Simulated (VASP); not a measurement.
# TiAu (P-6m2) in VASP: a series of runs, part 3 of 3

VASP 6.6.1. Earlier steps stand in the parts before.

### Step 5. Single point, r2SCAN, collinear spin (11.61 Å³/atom)

This run uses another cell than the first one, of 11.61 Å³/atom.

Input file POSCAR:

```
TiAu
1.0
    2.6002014549      0.0000000000      0.0000000000
   -1.3001007275      2.2518405149      0.0000000000
    0.0000000000      0.0000000000      3.9649957064
Ti Au
1 1
Direct
    0.0000000000      0.0000000000      0.0000000000
    0.3333333333      0.6666666667      0.5000000000
```

Input file INCAR.step1:

```
SYSTEM = TiAu
PREC     = Accurate       ! precision mode
ENCUT    = 550            ! plane-wave cutoff, eV
ISMEAR   = -1             ! smearing method
SIGMA    = 0.05           ! smearing width, eV
LREAL    = .FALSE.        ! projectors in reciprocal space
LASPH    = .TRUE.         ! aspherical terms in the spheres
NELM     = 200            ! most SCF steps
ISPIN    = 2              ! spin polarisation
MAGMOM   = 1 0            ! initial moments
LMAXMIX  = 4              ! l up to which the mixer works
NBANDS   = 22             ! bands
GGA      = PE             ! functional
ALGO     = Normal         ! electronic algorithm
EDIFF    = 1E-5           ! SCF threshold, eV
LWAVE    = .TRUE.         ! write WAVECAR
LCHARG   = .FALSE.        ! write CHGCAR
GGA_COMPAT= .FALSE.
```

Input file INCAR.step2:

```
SYSTEM = TiAu
PREC     = Accurate       ! precision mode
ENCUT    = 550            ! plane-wave cutoff, eV
EDIFF    = 1E-6           ! SCF threshold, eV
ISMEAR   = -1             ! smearing method
SIGMA    = 0.05           ! smearing width, eV
LREAL    = .FALSE.        ! projectors in reciprocal space
LASPH    = .TRUE.         ! aspherical terms in the spheres
NELM     = 200            ! most SCF steps
ALGO     = Normal         ! electronic algorithm
ISIF     = 2              ! what is computed and relaxed
LWAVE    = .FALSE.        ! write WAVECAR
LCHARG   = .TRUE.         ! write CHGCAR
ISPIN    = 2              ! spin polarisation
MAGMOM   = 1 0            ! initial moments
LORBIT   = 11             ! projections on sites
LMAXMIX  = 4              ! l up to which the mixer works
METAGGA  = R2SCAN         ! meta-GGA
LMIXTAU  = .TRUE.       
LELF     = .TRUE.         ! ELF
LVHAR    = .TRUE.       
NBANDS   = 22             ! bands
ISTART   = 1            
GGA_COMPAT= .FALSE.
```

Input file KPOINTS:

```
regular mesh
0
G
  13 13 7
  0 0 0
```

Potentials or basis: VASP PAW PBE potentials, release 64 (Ti_sv, Au).

Command:

```console
cat potpaw_PBE.64/Ti_sv/POTCAR potpaw_PBE.64/Au/POTCAR > POTCAR
cp INCAR.step1 INCAR
mpirun -np 1 vasp_std > vasp.out
cp INCAR.step2 INCAR
mpirun -np 1 vasp_std > vasp.out
```

OUTCAR:

```text
SYSTEM = TiAu
   PREC = Accurate
   ENCUT = 550
   EDIFF = 1E-6
   ISMEAR = -1
   LREAL = .FALSE.
   LASPH = .TRUE.
   NELM = 200
   ISIF = 2
   ISPIN = 2
   LORBIT = 11
   METAGGA = R2SCAN
   ISTART = 1

 ion  position               nearest neighbor table
   1  0.000  0.000  0.000-   2 2.49   2 2.49   2 2.49   2 2.49   2 2.49   2 2.49
   2  0.333  0.667  0.500-   1 2.49   1 2.49   1 2.49   1 2.49   1 2.49   1 2.49

  LATTYP: Found a hexagonal cell.
 ALAT       =     2.6002014549
 C/A-ratio  =     1.5248801969

  Lattice vectors:

 A1 = (   2.6002014549,   0.0000000000,   0.0000000000)
[... 1417 lines left out ...]

 VOLUME and BASIS-vectors are now :
 -----------------------------------------------------------------------------
  energy-cutoff  :      550.00
  volume of cell :       23.22
      direct lattice vectors                 reciprocal lattice vectors
     2.600201455  0.000000000  0.000000000     0.384585586  0.222040592  0.000000000
    -1.300100728  2.251840515  0.000000000     0.000000000  0.444081183  0.000000000
     0.000000000  0.000000000  3.964995706     0.000000000  0.000000000  0.252207083

 POSITION                                       TOTAL-FORCE (eV/Angst)
 -----------------------------------------------------------------------------------
      0.00000      0.00000      0.00000        -0.000000      0.000000      0.000000
     -0.00000      1.50123      1.98250         0.000000     -0.000000      0.000000
 -----------------------------------------------------------------------------------
    total drift:                                0.000000     -0.000000     -0.000000

  FREE ENERGIE OF THE ION-ELECTRON SYSTEM (eV)
  ---------------------------------------------------
  free  energy   TOTEN  =       -60.5483919879 eV

  energy  without entropy=      -60.5296527776  energy(sigma->0) =      -60.53902238

 total charge

# of ion       s       p       d       tot
------------------------------------------
    1        2.299   6.235   2.389  10.923
    2        0.825   0.863   8.791  10.479
--------------------------------------------------
tot          3.124   7.098  11.180  21.402

 magnetization (x)

# of ion       s       p       d       tot
------------------------------------------
    1       -0.000  -0.000  -0.000  -0.000
    2        0.000  -0.000  -0.000  -0.000
--------------------------------------------------
tot          0.000  -0.000  -0.000  -0.000
```

OUTCAR.step1:

```text
SYSTEM = TiAu
   PREC = Accurate
   ENCUT = 550
   ISMEAR = -1
   LREAL = .FALSE.
   LASPH = .TRUE.
[... 1443 lines left out ...]
      0.00000      0.00000      0.00000         0.000000      0.000000      0.000000
     -0.00000      1.50123      1.98250         0.000000     -0.000000      0.000000
 -----------------------------------------------------------------------------------
    total drift:                                0.000000     -0.000000     -0.000000

  FREE ENERGIE OF THE ION-ELECTRON SYSTEM (eV)
  ---------------------------------------------------
  free  energy   TOTEN  =        -8.0009782504 eV

  energy  without entropy=       -7.9817036720  energy(sigma->0) =       -7.99134096
```

OSZICAR.step1:

```text
N       E                     dE             d eps       ncg     rms          rms(c)
DAV:   1     0.212155773650E+03    0.21216E+03   -0.11937E+04  7424   0.134E+03
DAV:   2     0.110167087401E+01   -0.21105E+03   -0.20167E+03  7674   0.355E+02
DAV:   3    -0.944874887291E+01   -0.10550E+02   -0.10421E+02  9226   0.783E+01
DAV:   4    -0.967853511675E+01   -0.22979E+00   -0.22948E+00  8326   0.106E+01
DAV:   5    -0.968280301257E+01   -0.42679E-02   -0.42677E-02  8678   0.140E+00    0.240E+01
DAV:   6    -0.855486774839E+01    0.11279E+01   -0.13558E+01  8446   0.220E+01    0.190E+01
DAV:   7    -0.804403113759E+01    0.51084E+00   -0.26060E+00  8496   0.157E+01    0.756E+00
DAV:   8    -0.799831942139E+01    0.45712E-01   -0.22090E-01  8434   0.315E+00    0.288E+00
DAV:   9    -0.799967464278E+01   -0.13552E-02   -0.21846E-02  8862   0.115E+00    0.100E+00
DAV:  10    -0.800069394997E+01   -0.10193E-02   -0.33400E-03  8396   0.498E-01    0.275E-01
DAV:  11    -0.800070346575E+01   -0.95158E-05   -0.62975E-04  8504   0.165E-01    0.118E-01
DAV:  12    -0.800084101300E+01   -0.13755E-03   -0.18688E-04  8000   0.862E-02    0.490E-02
DAV:  13    -0.800090065214E+01   -0.59639E-04   -0.14035E-04  8442   0.664E-02    0.268E-02
DAV:  14    -0.800092840887E+01   -0.27757E-04   -0.36964E-05  7104   0.282E-02    0.204E-02
DAV:  15    -0.800095277190E+01   -0.24363E-04   -0.43158E-05  6886   0.295E-02    0.147E-02
DAV:  16    -0.800097354509E+01   -0.20773E-04   -0.85449E-05  6952   0.407E-02    0.874E-03
DAV:  17    -0.800097825044E+01   -0.47054E-05   -0.25569E-05  6690   0.234E-02
   1 F= -.80009783E+01 E0= -.79913410E+01  d E =-.192746E-01  mag=     0.0010
```

Wall time 13 min (1 thread of Intel Xeon 8259CL, shared host); peak memory 0.21 GiB.

Results:

| Property | Result |
| --- | --- |
| Free energy | -60.5484 eV |
| Pressure | 135.5 GPa |
| Net moment | 0.00 μB per cell |
| Valence electrons inside the program's atomic spheres | Ti 10.92; Au 10.48 |

Caveat: the cell stands under pressure; the PAW data sets were made with another functional, which shifts forces and pressure a little; spin-orbit coupling is left out, which moves the levels of the heavy elements.

### Step 6. Overview

```tsv
spin	cell	gap on the mesh (eV)	pressure (GPa)
off	a = 3.026, b = 3.026, c = 4.614 Å, angles 90.0, 90.0, 120.0°, 2 atoms	none	-7.6
off	a = 3.083, b = 3.083, c = 4.701 Å, angles 90.0, 90.0, 120.0°, 2 atoms	none	-12.5
off	a = 3.217, b = 3.217, c = 4.906 Å, angles 90.0, 90.0, 120.0°, 2 atoms	none	-19.0
collinear	a = 2.600, b = 2.600, c = 3.965 Å, angles 90.0, 90.0, 120.0°, 2 atoms	none	135.5
```

Alike in all rows: task single point; level r2SCAN; potentials or basis VASP PAW PBE potentials, release 64 (Ti_sv, Au); k mesh 13 × 13 × 7; cutoff (eV) 550; smearing fermi-dirac 0.05 eV.

Caveats: the PAW data sets were made with another functional, which shifts forces and pressure a little; spin-orbit coupling is left out, which moves the levels of the heavy elements; the cell stands under tension (at least some runs); the cell stands under pressure (at least some runs).

Absolute energies hang on the potentials; compare differences alone.
